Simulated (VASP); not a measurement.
# Na3Ca (Fm-3m) in VASP: notebook

Na3Ca is run at these levels: PBEsol; tasks: single point, relaxation of volume and atoms at fixed shape.

Everything below comes from runs of VASP 6.6.1. Logs are shortened: lines on timing, memory, paths and dates and some standing lists are left out, and cuts for length are marked.

## Step 1: The cell of the first run

It takes space group Fm-3m (No. 225, cubic). The conventional cell has a = 8.417 Å, b = 8.417 Å, c = 8.417 Å, α = 90.00°, β = 90.00°, γ = 90.00°. Within 4.8 Å of Na (site symmetry -43m) lie 10 Na at 3.64 to 4.21 Å and 4 Ca at 3.64 Å. Within 4.8 Å of Na (site symmetry m-3m) lie 8 Na at 3.64 Å and 6 Ca at 4.21 Å. Ca (site symmetry m-3m) has 14 Na at 3.64 to 4.21 Å within 4.8 Å.

## Step 2: Single point, PBEsol

Input file INCAR:

```
  PREC = Accurate
  ENCUT = 520
  EDIFF = 1E-6
  ISMEAR = -1
  SIGMA = 0.05
  LREAL = F
  LASPH = T
  NELM = 60
  ALGO = Normal
  ISIF = 2
  LWAVE = F
  LCHARG = T
  GGA = PS
  LELF = T
  LVHAR = T
  NBANDS = 24
```

Input file KPOINTS:

```
regular mesh
0
Gamma
  4 4 4
```

Input file POSCAR:

```
Na3Ca
1.0
    0.0000000000      4.2086493338      4.2086493338
    4.2086493338      0.0000000000      4.2086493338
    4.2086493338      4.2086493338      0.0000000000
Na Ca
3 1
Direct
    0.2500000000      0.2500000000      0.2500000000
    0.7500000000      0.7500000000      0.7500000000
    0.5000000000      0.5000000000      0.5000000000
    0.0000000000      0.0000000000      0.0000000000
```

Potentials or basis: VASP PAW PBE potentials, release 64 (Na_pv, Ca_sv).

Run with:

```console
$ cat potpaw_PBE.64/Na_pv/POTCAR potpaw_PBE.64/Ca_sv/POTCAR > POTCAR
$ mpirun -np 1 vasp_std > vasp.out
```

OUTCAR:

```text
PREC = Accurate
   ENCUT = 520
   EDIFF = 1E-6
   ISMEAR = -1
   LREAL = F
   LASPH = T
   NELM = 60
   ISIF = 2
   GGA = PS

 ion  position               nearest neighbor table
   1  0.250  0.250  0.250-
   2  0.750  0.750  0.750-
   3  0.500  0.500  0.500-
   4  0.000  0.000  0.000-

  LATTYP: Found a face centered cubic cell.
 ALAT       =     8.4172986676

  Lattice vectors:

 A1 = (   0.0000000000,   4.2086493338,   4.2086493338)
 A2 = (   4.2086493338,   0.0000000000,   4.2086493338)
 A3 = (   4.2086493338,   4.2086493338,   0.0000000000)

Analysis of symmetry for initial positions (statically):
=====================================================================
 Subroutine PRICEL returns:
 Original cell was already a primitive cell.

 Routine SETGRP: Setting up the symmetry group for a
 face centered cubic supercell.

 Subroutine GETGRP returns: Found 48 space group operations
 (whereof 48 operations were pure point group operations)
 out of a pool of 48 trial point group operations.

The static configuration has the point symmetry O_h .

Analysis of symmetry for dynamics (positions and initial velocities):
=====================================================================
 Subroutine PRICEL returns:
 Original cell was already a primitive cell.

 Routine SETGRP: Setting up the symmetry group for a
 face centered cubic supercell.

 Subroutine GETGRP returns: Found 48 space group operations
 (whereof 48 operations were pure point group operations)
 out of a pool of 48 trial point group operations.

The dynamic configuration has the point symmetry O_h .

 Subroutine INISYM returns: Found 48 space group operations
 (whereof 48 operations are pure point group operations),
 and found     1 'primitive' translations

----------------------------------------------------------------------------------------

                                     Primitive cell

  volume of cell :     149.0933

  direct lattice vectors                    reciprocal lattice vectors
     0.000000000  4.208649334  4.208649334    -0.118802960  0.118802960  0.118802960
     4.208649334  0.000000000  4.208649334     0.118802960 -0.118802960  0.118802960
     4.208649334  4.208649334  0.000000000     0.118802960  0.118802960 -0.118802960

  length of vectors
     5.951928967  5.951928967  5.951928967     0.205772763  0.205772763  0.205772763

  position of ions in fractional coordinates (direct lattice)
     0.250000000  0.250000000  0.250000000
     0.750000000  0.750000000  0.750000000
     0.500000000  0.500000000  0.500000000
     0.000000000  0.000000000  0.000000000

  ion indices of the primitive-cell ions
   primitive index   ion index
                 1           1
                 2           2
                 3           3
                 4           4

----------------------------------------------------------------------------------------

 KPOINTS: regular mesh

Automatic generation of k-mesh.
 Grid dimensions read from file:
 generate k-points for:    4    4    4

 Generating k-lattice:

  Cartesian coordinates                     Fractional coordinates (reciprocal lattice)
    -0.029700740  0.029700740  0.029700740     0.250000000  0.000000000  0.000000000
     0.029700740 -0.029700740  0.029700740     0.000000000  0.250000000  0.000000000
     0.029700740  0.029700740 -0.029700740     0.000000000  0.000000000  0.250000000

  Length of vectors
     0.051443191  0.051443191  0.051443191

  Shift w.r.t. Gamma in fractional coordinates (k-lattice)
     0.000000000  0.000000000  0.000000000

 Subroutine IBZKPT returns following result:
 ===========================================

 Found      8 irreducible k-points:

 Following reciprocal coordinates:
            Coordinates               Weight
  0.000000  0.000000  0.000000      1.000000
  0.250000  0.000000  0.000000      8.000000
  0.500000  0.000000  0.000000      4.000000
  0.250000  0.250000  0.000000      6.000000
  0.500000  0.250000  0.000000     24.000000
 -0.250000  0.250000  0.000000     12.000000
  0.500000  0.500000  0.000000      3.000000
 -0.250000  0.500000  0.250000      6.000000
   k-points           NKPTS =      8   k-points in BZ     NKDIM =      8   number of bands    NBANDS=     24
   number of dos      NEDOS =    301   number of ions     NIONS =      4
   total plane-waves  NPLWV = 110592
   dimension x,y,z NGX =    48 NGY =   48 NGZ =   48
   dimension x,y,z NGXF=    96 NGYF=   96 NGZF=   96
   ions per type =               3   1
   NGX,Y,Z   is equivalent  to a cutoff of  13.41, 13.41, 13.41 a.u.
   NGXF,Y,Z  is equivalent  to a cutoff of  26.81, 26.81, 26.81 a.u.
 SYSTEM =  unknown system
   PREC   = accura    normal or accurate (medium, high low for compatibility)
   ISTART =      0    job   : 0-new  1-cont  2-samecut
   ICHARG =      2    charge: 1-file 2-atom 10-const
   ISPIN  =      1    spin polarized calculation?
   LNONCOLLINEAR =      F non collinear calculations
   LSORBIT =      F    spin-orbit coupling
   LASPH  =      T    aspherical Exc in radial PAW
   ENCUT  =  520.0 eV  38.22 Ry    6.18 a.u.  11.07 11.07 11.07*2*pi/ulx,y,z
   NELM   =     60;   NELMIN=  2; NELMDL= -5     # of ELM steps
   EDIFF  = 0.1E-05   stopping-criterion for ELM
   LREAL  =      F    real-space projection
   EDIFFG = 0.1E-04   stopping-criterion for IOM
   NSW    =      0    number of steps for IOM
   IBRION =     -1    ionic relax: 0-MD 1-quasi-New 2-CG
   NFREE  =      0    steps in history (QN), initial steepest desc. (CG)
   ISIF   =      2    stress and relaxation
   ISYM   =      2    0-nonsym 1-usesym 2-fastsym
   POTIM  = 0.5000    time-step for ionic-motion
   TEBEG  =    0.0;   TEEND  =   0.0 temperature during run
   PSTRESS=    0.0 pullay stress
   NELECT =      31.0000    total number of electrons
   NUPDOWN=      -1.0000    fix difference up-down
   EMIN   =  10.00;   EMAX   =-10.00  energy-range for DOS
   EFERMI =   0.00;   METHOD = LEGACY
   ISMEAR =    -1;   SIGMA  =   0.05  broadening in eV -4-tet -1-fermi 0-gaus
   EFERMI_NEDOS =   21; number of points for ismear=-14 and -15
   IALGO  =     38    algorithm
   IMIX   =      4    mixing-type and parameters
     AMIX     =   0.40;   BMIX     =  1.00
     AMIX_MAG =   1.60;   BMIX_MAG =  1.00
  volume/ion in A,a.u.               =      37.27       251.53
  Fermi-wavevector in a.u.,A,eV,Ry     =   0.969861  1.832771 12.798043  0.940630
  Thomas-Fermi vector in A             =   2.099948
   LORBIT       =      0    0 simple, 1 ext, 2 COOP (PROOUT), +10 PAW based schemes
   GGA     = PS    functional components
   LHFCALC =     F    Hartree Fock is set to
   AEXX    =    0.0000 exact exchange contribution
   IVDW    =     0    specifies the selected vdW correction
   LEPSILON=     F    determine dielectric tensor
   LRPA    =     F    only Hartree local field effects (RPA)
 non-spin polarized calculation
  energy-cutoff  :      520.00
  volume of cell :      149.09
 maximum number of plane-waves:      4044
 NGX is ok and might be reduce to    48
   NGX = 23   NGY = 23   NGZ = 23

 number of electron      31.0000025 magnetization

 Free energy of the ion-electron system (eV)
  ---------------------------------------------------
  ext. energy  EPLUGINS =         0.00000000
  ---------------------------------------------------
  free energy    TOTEN  =        -6.05626113 eV

  energy without entropy =       -6.02579563  energy(sigma->0) =       -6.04102838

 E-fermi :   0.7302     XC(G=0):  -6.9759

 val. band max:        0.6859875337   @ k =   0.5000   0.2500   0.0000
 cond. band min:       0.9201500929   @ k =   0.5000   0.5000   0.0000
 fundamental gap:      0.2341625592
 Fermi energy:         0.7301835525

 k-point     1 :       0.0000    0.0000    0.0000
  band No.  band energies     occupation
      1     -41.8680      2.00000
      2     -23.6343      2.00000
      3     -23.6343      2.00000
      4     -23.6343      2.00000
      5     -23.6329      2.00000
      6     -23.6329      2.00000
[... 16 lines left out ...]
     23       5.0407      0.00000
     24       5.3316      0.00000

 k-point     2 :       0.2500    0.0000    0.0000
  band No.  band energies     occupation
      1     -41.8680      2.00000
      2     -23.6360      2.00000
      3     -23.6350      2.00000
      4     -23.6350      2.00000
      5     -23.6329      2.00000
      6     -23.6329      2.00000
[... 16 lines left out ...]
     23       4.4961      0.00000
     24       5.1606      0.00000

 k-point     3 :       0.5000    0.0000    0.0000
  band No.  band energies     occupation
      1     -41.8680      2.00000
      2     -23.6355      2.00000
      3     -23.6355      2.00000
      4     -23.6342      2.00000
      5     -23.6329      2.00000
      6     -23.6329      2.00000
[... 16 lines left out ...]
     23       3.9931      0.00000
     24       5.1630      0.00000

 k-point     4 :       0.2500    0.2500    0.0000
  band No.  band energies     occupation
      1     -41.8680      2.00000
      2     -23.6377      2.00000
      3     -23.6377      2.00000
      4     -23.6342      2.00000
      5     -23.6315      2.00000
      6     -23.6308      2.00000
[... 16 lines left out ...]
     23       4.2770      0.00000
     24       4.9688      0.00000

 k-point     5 :       0.5000    0.2500    0.0000
  band No.  band energies     occupation
      1     -41.8680      2.00000
      2     -23.6386      2.00000
      3     -23.6377      2.00000
      4     -23.6357      2.00000
      5     -23.6314      2.00000
      6     -23.6305      2.00000
[... 16 lines left out ...]
     23       4.3175      0.00000
     24       5.3267      0.00000

 k-point     6 :      -0.2500    0.2500    0.0000
  band No.  band energies     occupation
      1     -41.8680      2.00000
      2     -23.6377      2.00000
      3     -23.6366      2.00000
      4     -23.6351      2.00000
      5     -23.6324      2.00000
      6     -23.6318      2.00000
[... 16 lines left out ...]
     23       4.3337      0.00000
     24       5.4714      0.00000

 k-point     7 :       0.5000    0.5000    0.0000
  band No.  band energies     occupation
      1     -41.8680      2.00000
      2     -23.6404      2.00000
      3     -23.6404      2.00000
      4     -23.6354      2.00000
      5     -23.6292      2.00000
      6     -23.6292      2.00000
[... 16 lines left out ...]
     23       4.2177      0.00000
     24       4.9759      0.00000

 k-point     8 :      -0.2500    0.5000    0.2500
  band No.  band energies     occupation
      1     -41.8680      2.00000
      2     -23.6394      2.00000
      3     -23.6364      2.00000
      4     -23.6352      2.00000
      5     -23.6352      2.00000
      6     -23.6290      2.00000
[... 16 lines left out ...]
     23       4.8871      0.00000
     24       5.3260      0.00000

------------------------ aborting loop because EDIFF is reached ----------------------------------------

  FORCE on cell =-STRESS in cart. coord.  units (eV):
  Direction    XX          YY          ZZ          XY          YZ          ZX
  --------------------------------------------------------------------------------------
  -------------------------------------------------------------------------------------
  Total       -0.0056587     -0.0056587     -0.0056587      0.0000000      0.0000000      0.0000000
  in kB       -0.0608094     -0.0608094     -0.0608094      0.0000000      0.0000000      0.0000000
  external PRESSURE =      -0.0608094 kB  Pullay stress =       0.0000000 kB

 VOLUME and BASIS-vectors are now :
 -----------------------------------------------------------------------------
  energy-cutoff  :      520.00
  volume of cell :      149.09
      direct lattice vectors                 reciprocal lattice vectors
     0.000000000  4.208649334  4.208649334    -0.118802960  0.118802960  0.118802960
     4.208649334  0.000000000  4.208649334     0.118802960 -0.118802960  0.118802960
     4.208649334  4.208649334  0.000000000     0.118802960  0.118802960 -0.118802960

 POSITION                                       TOTAL-FORCE (eV/Angst)
 -----------------------------------------------------------------------------------
      2.10432      2.10432      2.10432        -0.000000     -0.000000      0.000000
      6.31297      6.31297      6.31297        -0.000000      0.000000     -0.000000
      4.20865      4.20865      4.20865         0.000000      0.000000      0.000000
      0.00000      0.00000      0.00000         0.000000      0.000000      0.000000
 -----------------------------------------------------------------------------------
    total drift:                               -0.000000     -0.000000      0.000000

  FREE ENERGIE OF THE ION-ELECTRON SYSTEM (eV)
  ---------------------------------------------------
  free  energy   TOTEN  =        -6.0562611290 eV

  energy  without entropy=       -6.0257956315  energy(sigma->0) =       -6.04102838
```

It used 65 s of CPU time on 1 thread of AMD EPYC 7R13 Processor (Zen 3) (shared host).

Results:

- Free energy: -6.0563 eV
- Pressure: 0.0 GPa
- Band gap on the k mesh: zero (an odd number of electrons rules out a gap without spin polarisation)

Levels at points of the mesh, in eV from the Fermi level:
```
           k point  band 11  band 12  band 13  band 14  band 15  band 16  band 17  band 18  band 19  band 20
(0.00, 0.00, 0.00)   -23.64   -23.64   -23.64    -3.48     1.00     1.00     1.00     1.61     1.61     2.58
(0.50, 0.00, 0.00)   -23.64   -23.64   -23.64    -1.99    -1.68     0.89     0.89     1.51     1.94     1.94
(0.50, 0.50, 0.00)   -23.64   -23.64   -23.64    -1.44    -1.21     0.19     0.62     0.63     0.63     1.99
```

Caveat: the PAW data sets were made with another functional, which shifts forces and pressure a little.

## Step 3: Relaxation of volume and atoms at fixed shape, PBEsol

This run uses another cell than the first one, of 37.98 Å³/atom.

Input file INCAR:

```
ALGO = Normal ; EDIFF = 1E-7
EDIFFG = -0.02 ; ENCUT = 600
GGA = PS ; IBRION = 2
ISIF = 8 ; ISMEAR = -1
LASPH = True ; LCHARG = False
LREAL = False ; LWAVE = False
NELM = 60 ; NSW = 80
PREC = Accurate ; SIGMA = 0.05
```

Input file KPOINTS:

```
k-points
0
Gamma
  4 4 4
```

Input file POSCAR:

```
Na3Ca
1.0
    0.0000000000      4.2351200000      4.2351200000
    4.2351200000      0.0000000000      4.2351200000
    4.2351200000      4.2351200000      0.0000000000
Na Ca
3 1
Direct
    0.2500000000      0.2500000000      0.2500000000
    0.7500000000      0.7500000000      0.7500000000
    0.5000000000      0.5000000000      0.5000000000
    0.0000000000      0.0000000000      0.0000000000
```

Potentials or basis: VASP PAW PBE potentials, release 64 (Na_pv, Ca_sv).

Run with:

```console
$ cat potpaw_PBE.64/Na_pv/POTCAR potpaw_PBE.64/Ca_sv/POTCAR > POTCAR
$ mpirun -np 1 vasp_std > vasp.out
```

OUTCAR:

```text
EDIFF = 1E-7
   EDIFFG = -0.02
   ENCUT = 600
   GGA = PS
   IBRION = 2
   ISIF = 8
   ISMEAR = -1
   LASPH = True
   LREAL = False
   NELM = 60
   NSW = 80
   PREC = Accurate

 ion  position               nearest neighbor table
   1  0.250  0.250  0.250-
   2  0.750  0.750  0.750-
   3  0.500  0.500  0.500-
   4  0.000  0.000  0.000-

  LATTYP: Found a face centered cubic cell.
 ALAT       =     8.4702400000

  Lattice vectors:

 A1 = (   0.0000000000,   4.2351200000,   4.2351200000)
 A2 = (   4.2351200000,   0.0000000000,   4.2351200000)
 A3 = (   4.2351200000,   4.2351200000,   0.0000000000)

Analysis of symmetry for initial positions (statically):
=====================================================================
 Subroutine PRICEL returns:
 Original cell was already a primitive cell.

 Routine SETGRP: Setting up the symmetry group for a
 face centered cubic supercell.

 Subroutine GETGRP returns: Found 48 space group operations
 (whereof 48 operations were pure point group operations)
 out of a pool of 48 trial point group operations.

The static configuration has the point symmetry O_h .

[... 133 lines left out ...]
  volume of cell :      151.92
 maximum number of plane-waves:      5104
   NGX = 23   NGY = 23   NGZ = 23

--------------------------------------- Ionic step        1  -------------------------------------------

 number of electron      31.0000012 magnetization

 Free energy of the ion-electron system (eV)
  ---------------------------------------------------
  ext. energy  EPLUGINS =         0.00000000
  ---------------------------------------------------
  free energy    TOTEN  =        -6.05516450 eV

  energy without entropy =       -6.02471591  energy(sigma->0) =       -6.03994020

------------------------ aborting loop because EDIFF is reached ----------------------------------------

  FORCE on cell =-STRESS in cart. coord.  units (eV):
  Direction    XX          YY          ZZ          XY          YZ          ZX
  --------------------------------------------------------------------------------------
  -------------------------------------------------------------------------------------
  Total       -0.1745835     -0.1745835     -0.1745835      0.0000000      0.0000000     -0.0000000
  in kB       -1.8411396     -1.8411396     -1.8411396      0.0000000      0.0000000     -0.0000000
  external PRESSURE =      -1.8411396 kB  Pullay stress =       0.0000000 kB
[... 63 lines left out ...]
--------------------------------------- Ionic step        3  -------------------------------------------

 number of electron      31.0000026 magnetization

 Free energy of the ion-electron system (eV)
  ---------------------------------------------------
  ext. energy  EPLUGINS =         0.00000000
  ---------------------------------------------------
  free energy    TOTEN  =        -6.05678259 eV

  energy without entropy =       -6.02631497  energy(sigma->0) =       -6.04154878

 E-fermi :   0.7364     XC(G=0):  -6.9815

 val. band max:        0.6922263551   @ k =   0.5000   0.2500   0.0000
 cond. band min:       0.9261361392   @ k =   0.5000   0.5000   0.0000
 fundamental gap:      0.2339097841
 Fermi energy:         0.7364231609

 k-point     1 :       0.0000    0.0000    0.0000
  band No.  band energies     occupation
      1     -41.8581      2.00000
      2     -23.6265      2.00000
      3     -23.6265      2.00000
      4     -23.6265      2.00000
      5     -23.6251      2.00000
      6     -23.6251      2.00000
[... 196 lines left out ...]
  FREE ENERGIE OF THE ION-ELECTRON SYSTEM (eV)
  ---------------------------------------------------
  free  energy   TOTEN  =        -6.0567825919 eV

  energy  without entropy=       -6.0263149661  energy(sigma->0) =       -6.04154878

 reached required accuracy - stopping structural energy minimisation
```

CONTCAR:

```text
Na3Ca
   1.00000000000000
     0.0000000000000000    4.2058749578200656    4.2058749578200656
     4.2058749578200656    0.0000000000000000    4.2058749578200656
     4.2058749578200656    4.2058749578200656    0.0000000000000000
  Na              Ca
     3     1
Direct
     0.2500000000000000    0.2500000000000000    0.2500000000000000
     0.7500000000000000    0.7500000000000000    0.7500000000000000
     0.5000000000000000    0.5000000000000000    0.5000000000000000
     0.0000000000000000    0.0000000000000000    0.0000000000000000

  0.00000000E+00  0.00000000E+00  0.00000000E+00
  0.00000000E+00  0.00000000E+00  0.00000000E+00
  0.00000000E+00  0.00000000E+00  0.00000000E+00
  0.00000000E+00  0.00000000E+00  0.00000000E+00
```

It used 270 s of CPU time on 1 thread of AMD EPYC 7R13 Processor (Zen 3), on a shared host.

Results:

```yaml
Free_energy: -6.0568 eV
Relaxed_volume: 37.20 Å³/atom
Relaxed_cell: a = 5.948 Å, b = 5.948 Å, c = 5.948 Å, α = 60.00°, β = 60.00°, γ = 60.00°
Space_group_after_relaxing_to_0.1_Å: Fm-3m (No. 225)
Energy_gained_by_relaxing: 0.4 meV/atom
Ionic_steps: 3
Pressure_after_relaxing: 0.0 GPa
Band_gap_on_the_k_mesh: zero (an odd number of electrons rules out a gap without spin polarisation)
```

Step by step:
| step | energy change (eV) | largest force (eV/Å) | pressure (GPa) | volume (Å³) |
| --- | --- | --- | --- | --- |
| 1 | 0.0000 | 0.0000 | -0.18 | 151.92 |
| 2 | -0.0009 | 0.0000 | -0.12 | 150.97 |
| 3 | -0.0016 | 0.0000 | 0.02 | 148.80 |

Final structure:
```
CELL_PARAMETERS angstrom
0.00000 4.20587 4.20587
4.20587 0.00000 4.20587
4.20587 4.20587 0.00000
ATOMIC_POSITIONS crystal
Na 0.25000 0.25000 0.25000
Na 0.75000 0.75000 0.75000
Na 0.50000 0.50000 0.50000
Ca 0.00000 0.00000 0.00000
```

Caveat: the PAW data sets were made with another functional, which shifts forces and pressure a little.

The gap in the log of VASP goes by the Fermi energy; the results here count the filled bands.